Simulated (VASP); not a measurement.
# BiAu2 (Fd-3m) in VASP: a series of runs

The runs below take BiAu2 through single point, with r2SCAN.

All numbers are computed with VASP 6.6.1; they aren't measurements. Logs are shortened: lines on timing, memory, paths and dates and some standing lists are left out, and cuts for length are marked.

## (1) The cell of the first run

The structure is cubic, space group Fd-3m (No. 227). Conventional cell: a = 7.942 Å, b = 7.942 Å, c = 7.942 Å, α = 90.00°, β = 90.00°, γ = 90.00°. Bi (site symmetry -43m) has 12 Au at 3.29 Å and 4 Bi at 3.44 Å within 4.3 Å. Au (site symmetry -3m) has 6 Au at 2.81 Å and 6 Bi at 3.29 Å within 3.7 Å.

## (2) Single point, r2SCAN

POSCAR reads:

```
BiAu2
1.0
    0.0000000000      3.9710000000      3.9710000000
    3.9710000000      0.0000000000      3.9710000000
    3.9710000000      3.9710000000      0.0000000000
Bi Au
2 4
Direct
    0.0000000000      0.0000000000      0.0000000000
    0.2500000000      0.2500000000      0.2500000000
    0.6250000000      0.6250000000      0.6250000000
    0.1250000000      0.6250000000      0.6250000000
    0.6250000000      0.6250000000      0.1250000000
    0.6250000000      0.1250000000      0.6250000000
```

INCAR.step1 reads:

```
PREC = Accurate
ENCUT = 520
ISMEAR = 0
SIGMA = 0.1
LREAL = F
LASPH = T
NELM = 80
NBANDS = 46
GGA = PE
ALGO = Normal
EDIFF = 1E-4
LWAVE = T
LCHARG = F
```

INCAR.step2 reads:

```
PREC = Accurate
ENCUT = 520
EDIFF = 1E-6
ISMEAR = 0
SIGMA = 0.1
LREAL = F
LASPH = T
NELM = 80
ALGO = Normal
ISIF = 2
LWAVE = F
LCHARG = F
METAGGA = R2SCAN
LMIXTAU = T
NBANDS = 46
ISTART = 1
```

KPOINTS reads:

```
regular mesh
0
Gamma
  8 8 8
```

Potentials or basis: VASP PAW PBE potentials, release 64 (Bi_d, Au).

Command:

```sh
$ cat potpaw_PBE.64/Bi_d/POTCAR potpaw_PBE.64/Au/POTCAR > POTCAR
$ cp INCAR.step1 INCAR
$ mpirun -np 1 vasp_std > vasp.out
$ cp INCAR.step2 INCAR
$ mpirun -np 1 vasp_std > vasp.out
```

OUTCAR:

```text
PREC = Accurate
   ENCUT = 520
   EDIFF = 1E-6
   ISMEAR = 0
   LREAL = F
   LASPH = T
   NELM = 80
   ISIF = 2
   METAGGA = R2SCAN
   ISTART = 1

 ion  position               nearest neighbor table
   1  0.000  0.000  0.000-   6 3.29   4 3.29   3 3.29   5 3.29   5 3.29   5 3.29   3 3.29   4 3.29
                             6 3.29   4 3.29   3 3.29   6 3.29   2 3.44   2 3.44   2 3.44   2 3.44
   2  0.250  0.250  0.250-   5 3.29   3 3.29   4 3.29   6 3.29   4 3.29   6 3.29   3 3.29   6 3.29
                             5 3.29   3 3.29   5 3.29   4 3.29   1 3.44   1 3.44   1 3.44   1 3.44
   3  0.625  0.625  0.625-   4 2.81   5 2.81   6 2.81   5 2.81   6 2.81   4 2.81   1 3.29   2 3.29
                             1 3.29   2 3.29   1 3.29   2 3.29
   4  0.125  0.625  0.625-   3 2.81   5 2.81   6 2.81   3 2.81   5 2.81   6 2.81   2 3.29   1 3.29
                             2 3.29   1 3.29   1 3.29   2 3.29
   5  0.625  0.625  0.125-   3 2.81   3 2.81   4 2.81   6 2.81   6 2.81   4 2.81   1 3.29   2 3.29
                             1 3.29   2 3.29   1 3.29   2 3.29
   6  0.625  0.125  0.625-   3 2.81   5 2.81   3 2.81   4 2.81   5 2.81   4 2.81   1 3.29   2 3.29
                             2 3.29   1 3.29   1 3.29   2 3.29

  LATTYP: Found a face centered cubic cell.
 ALAT       =     7.9420000000

  Lattice vectors:

 A1 = (   0.0000000000,   3.9710000000,   3.9710000000)
 A2 = (   3.9710000000,   0.0000000000,   3.9710000000)
 A3 = (   3.9710000000,   3.9710000000,   0.0000000000)

Analysis of symmetry for initial positions (statically):
=====================================================================
 Subroutine PRICEL returns:
 Original cell was already a primitive cell.

 Routine SETGRP: Setting up the symmetry group for a
 face centered cubic supercell.

 Subroutine GETGRP returns: Found 48 space group operations
 (whereof 24 operations were pure point group operations)
 out of a pool of 48 trial point group operations.

The static configuration has the point symmetry T_d .
 The point group associated with its full space group is O_h .

Analysis of symmetry for dynamics (positions and initial velocities):
=====================================================================
 Subroutine PRICEL returns:
 Original cell was already a primitive cell.

 Routine SETGRP: Setting up the symmetry group for a
 face centered cubic supercell.

 Subroutine GETGRP returns: Found 48 space group operations
 (whereof 24 operations were pure point group operations)
 out of a pool of 48 trial point group operations.

The dynamic configuration has the point symmetry T_d .
 The point group associated with its full space group is O_h .

 Subroutine INISYM returns: Found 48 space group operations
 (whereof 24 operations are pure point group operations),
 and found     1 'primitive' translations

----------------------------------------------------------------------------------------

                                     Primitive cell

  volume of cell :     125.2361

  direct lattice vectors                    reciprocal lattice vectors
     0.000000000  3.971000000  3.971000000    -0.125912868  0.125912868  0.125912868
     3.971000000  0.000000000  3.971000000     0.125912868 -0.125912868  0.125912868
     3.971000000  3.971000000  0.000000000     0.125912868  0.125912868 -0.125912868

  length of vectors
     5.615842056  5.615842056  5.615842056     0.218087485  0.218087485  0.218087485

  position of ions in fractional coordinates (direct lattice)
     0.000000000  0.000000000  0.000000000
     0.250000000  0.250000000  0.250000000
     0.625000000  0.625000000  0.625000000
     0.125000000  0.625000000  0.625000000
     0.625000000  0.625000000  0.125000000
     0.625000000  0.125000000  0.625000000

  ion indices of the primitive-cell ions
   primitive index   ion index
                 1           1
                 2           2
                 3           3
                 4           4
                 5           5
                 6           6

----------------------------------------------------------------------------------------

 KPOINTS: regular mesh

Automatic generation of k-mesh.
 Grid dimensions read from file:
 generate k-points for:    8    8    8

 Generating k-lattice:

  Cartesian coordinates                     Fractional coordinates (reciprocal lattice)
    -0.015739109  0.015739109  0.015739109     0.125000000  0.000000000  0.000000000
     0.015739109 -0.015739109  0.015739109     0.000000000  0.125000000  0.000000000
     0.015739109  0.015739109 -0.015739109     0.000000000  0.000000000  0.125000000

  Length of vectors
     0.027260936  0.027260936  0.027260936

  Shift w.r.t. Gamma in fractional coordinates (k-lattice)
     0.000000000  0.000000000  0.000000000

 Subroutine IBZKPT returns following result:
 ===========================================

 Found     29 irreducible k-points:

 Following reciprocal coordinates:
            Coordinates               Weight
  0.000000  0.000000  0.000000      1.000000
  0.125000  0.000000  0.000000      8.000000
  0.250000  0.000000  0.000000      8.000000
  0.375000  0.000000  0.000000      8.000000
  0.500000  0.000000  0.000000      4.000000
  0.125000  0.125000  0.000000      6.000000
[... 16 lines left out ...]
  0.500000  0.250000  0.125000     48.000000
 -0.375000  0.250000  0.125000     24.000000
 [... further k-points ...]
   k-points           NKPTS =     29   k-points in BZ     NKDIM =     29   number of bands    NBANDS=     46
   number of dos      NEDOS =    301   number of ions     NIONS =      6
   total plane-waves  NPLWV =  74088
   dimension x,y,z NGX =    42 NGY =   42 NGZ =   42
   dimension x,y,z NGXF=    84 NGYF=   84 NGZF=   84
   ions per type =               2   4
   NGX,Y,Z   is equivalent  to a cutoff of  12.43, 12.43, 12.43 a.u.
   NGXF,Y,Z  is equivalent  to a cutoff of  24.87, 24.87, 24.87 a.u.
 SYSTEM =  unknown system
   PREC   = accura    normal or accurate (medium, high low for compatibility)
   ISTART =      1    job   : 0-new  1-cont  2-samecut
   ICHARG =      0    charge: 1-file 2-atom 10-const
   ISPIN  =      1    spin polarized calculation?
   LNONCOLLINEAR =      F non collinear calculations
   LSORBIT =      F    spin-orbit coupling
   LASPH  =      T    aspherical Exc in radial PAW
   ENCUT  =  520.0 eV  38.22 Ry    6.18 a.u.  10.44 10.44 10.44*2*pi/ulx,y,z
   NELM   =     80;   NELMIN=  2; NELMDL=  0     # of ELM steps
   EDIFF  = 0.1E-05   stopping-criterion for ELM
   LREAL  =      F    real-space projection
   EDIFFG = 0.1E-04   stopping-criterion for IOM
   NSW    =      0    number of steps for IOM
   IBRION =     -1    ionic relax: 0-MD 1-quasi-New 2-CG
   NFREE  =      0    steps in history (QN), initial steepest desc. (CG)
   ISIF   =      2    stress and relaxation
   ISYM   =      2    0-nonsym 1-usesym 2-fastsym
   POTIM  = 0.5000    time-step for ionic-motion
   TEBEG  =    0.0;   TEEND  =   0.0 temperature during run
   PSTRESS=    0.0 pullay stress
   NELECT =      74.0000    total number of electrons
   NUPDOWN=      -1.0000    fix difference up-down
   EMIN   =  10.00;   EMAX   =-10.00  energy-range for DOS
   EFERMI =   0.00;   METHOD = LEGACY
   ISMEAR =     0;   SIGMA  =   0.10  broadening in eV -4-tet -1-fermi 0-gaus
   EFERMI_NEDOS =   21; number of points for ismear=-14 and -15
   IALGO  =     38    algorithm
   IMIX   =      4    mixing-type and parameters
     AMIX     =   0.40;   BMIX     =  1.00
     AMIX_MAG =   1.60;   BMIX_MAG =  1.00
  volume/ion in A,a.u.               =      20.87       140.86
  Fermi-wavevector in a.u.,A,eV,Ry     =   1.373754  2.596018 25.676902  1.887199
  Thomas-Fermi vector in A             =   2.499242
   LORBIT       =      0    0 simple, 1 ext, 2 COOP (PROOUT), +10 PAW based schemes
   METAGGA = R2SCAN    functional components
   LHFCALC =     F    Hartree Fock is set to
   AEXX    =    0.0000 exact exchange contribution
   IVDW    =     0    specifies the selected vdW correction
   LEPSILON=     F    determine dielectric tensor
   LRPA    =     F    only Hartree local field effects (RPA)
 non-spin polarized calculation
 Gauss-broadening in eV      SIGMA  =   0.10
  energy-cutoff  :      520.00
  volume of cell :      125.24
 maximum number of plane-waves:      3398
 NGX is ok and might be reduce to    42
   NGX = 21   NGY = 21   NGZ = 21

 number of electron      73.9999985 magnetization

 Free energy of the ion-electron system (eV)
  ---------------------------------------------------
  ext. energy  EPLUGINS =         0.00000000
  ---------------------------------------------------
  free energy    TOTEN  =      -319.24257601 eV

  energy without entropy =     -319.23241974  energy(sigma->0) =     -319.23749788

 E-fermi :   9.2162     XC(G=0): -12.7042

 val. band max:        9.1965467119   @ k =   0.2500   0.1250   0.0000
 cond. band min:       9.2237131343   @ k =  -0.2500   0.1250   0.0000
 fundamental gap:      0.0271664224
 Fermi energy:         9.2161784169

 k-point     1 :       0.0000    0.0000    0.0000
  band No.  band energies     occupation
      1     -14.7277      2.00000
      2     -14.7277      2.00000
      3     -14.7277      2.00000
      4     -14.7074      2.00000
      5     -14.7074      2.00000
      6     -14.6324      2.00000
[... 38 lines left out ...]
     45      12.8819      0.00000
     46      17.2291      0.00000

 k-point     2 :       0.1250    0.0000    0.0000
  band No.  band energies     occupation
      1     -14.7301      2.00000
      2     -14.7301      2.00000
      3     -14.7261      2.00000
      4     -14.7042      2.00000
      5     -14.7042      2.00000
      6     -14.6367      2.00000
[... 38 lines left out ...]
     45      13.7133      0.00000
     46      16.4382      0.00000

 k-point     3 :       0.2500    0.0000    0.0000
  band No.  band energies     occupation
      1     -14.7337      2.00000
      2     -14.7337      2.00000
      3     -14.7225      2.00000
      4     -14.6987      2.00000
      5     -14.6987      2.00000
      6     -14.6427      2.00000
[... 38 lines left out ...]
     45      14.8051      0.00000
     46      15.9955      0.00000

 k-point     4 :       0.3750    0.0000    0.0000
  band No.  band energies     occupation
      1     -14.7358      2.00000
      2     -14.7358      2.00000
      3     -14.7196      2.00000
      4     -14.6950      2.00000
      5     -14.6950      2.00000
      6     -14.6468      2.00000
[... 920 lines left out ...]
     45      14.9437      0.00000
     46      16.3723      0.00000

 k-point    23 :       0.5000    0.2500    0.1250
  band No.  band energies     occupation
      1     -14.7427      2.00000
      2     -14.7396      2.00000
      3     -14.7096      2.00000
      4     -14.6908      2.00000
      5     -14.6829      2.00000
      6     -14.6615      2.00000
[... 38 lines left out ...]
     45      15.7557      0.00000
     46      16.1428      0.00000

 k-point    24 :      -0.3750    0.2500    0.1250
  band No.  band energies     occupation
      1     -14.7448      2.00000
      2     -14.7402      2.00000
      3     -14.7052      2.00000
      4     -14.6872      2.00000
      5     -14.6831      2.00000
      6     -14.6607      2.00000
[... 38 lines left out ...]
     45      15.5998      0.00000
     46      16.7917      0.00000

 [... further k-points ...]

------------------------ aborting loop because EDIFF is reached ----------------------------------------

  FORCE on cell =-STRESS in cart. coord.  units (eV):
  Direction    XX          YY          ZZ          XY          YZ          ZX
  --------------------------------------------------------------------------------------
  -------------------------------------------------------------------------------------
  Total        3.0685555      3.0685555      3.0685555     -0.0000000     -0.0000000     -0.0000000
  in kB       39.2568009     39.2568009     39.2568009     -0.0000000     -0.0000000     -0.0000000
  external PRESSURE =      39.2568009 kB  Pullay stress =       0.0000000 kB

 VOLUME and BASIS-vectors are now :
 -----------------------------------------------------------------------------
  energy-cutoff  :      520.00
  volume of cell :      125.24
      direct lattice vectors                 reciprocal lattice vectors
     0.000000000  3.971000000  3.971000000    -0.125912868  0.125912868  0.125912868
     3.971000000  0.000000000  3.971000000     0.125912868 -0.125912868  0.125912868
     3.971000000  3.971000000  0.000000000     0.125912868  0.125912868 -0.125912868

 POSITION                                       TOTAL-FORCE (eV/Angst)
 -----------------------------------------------------------------------------------
      0.00000      0.00000      0.00000         0.000000      0.000000      0.000000
      1.98550      1.98550      1.98550        -0.000000     -0.000000     -0.000000
      4.96375      4.96375      4.96375         0.000000      0.000000      0.000000
      4.96375      2.97825      2.97825         0.000000      0.000000      0.000000
      2.97825      2.97825      4.96375         0.000000      0.000000      0.000000
      2.97825      4.96375      2.97825         0.000000      0.000000      0.000000
 -----------------------------------------------------------------------------------
    total drift:                                0.000000      0.000000      0.000000

  FREE ENERGIE OF THE ION-ELECTRON SYSTEM (eV)
  ---------------------------------------------------
  free  energy   TOTEN  =      -319.2425760139 eV

  energy  without entropy=     -319.2324197430  energy(sigma->0) =     -319.23749788
```

Wall time 5.2 min (1 thread of Intel Xeon 6975P-C (Granite Rapids), shared host); peak memory 0.36 GiB.

What came out:

```
Free energy            : -319.2426 eV
Pressure               : 3.9 GPa
Band gap on the k mesh : zero (bands 37 and 38 overlap by 2.21 eV)
```

Caveat: the cell stands under pressure; the PAW data sets were made with another functional, which shifts forces and pressure a little; spin-orbit coupling is left out, which moves the levels of the heavy elements.

(Continued in part 2 of 2.)
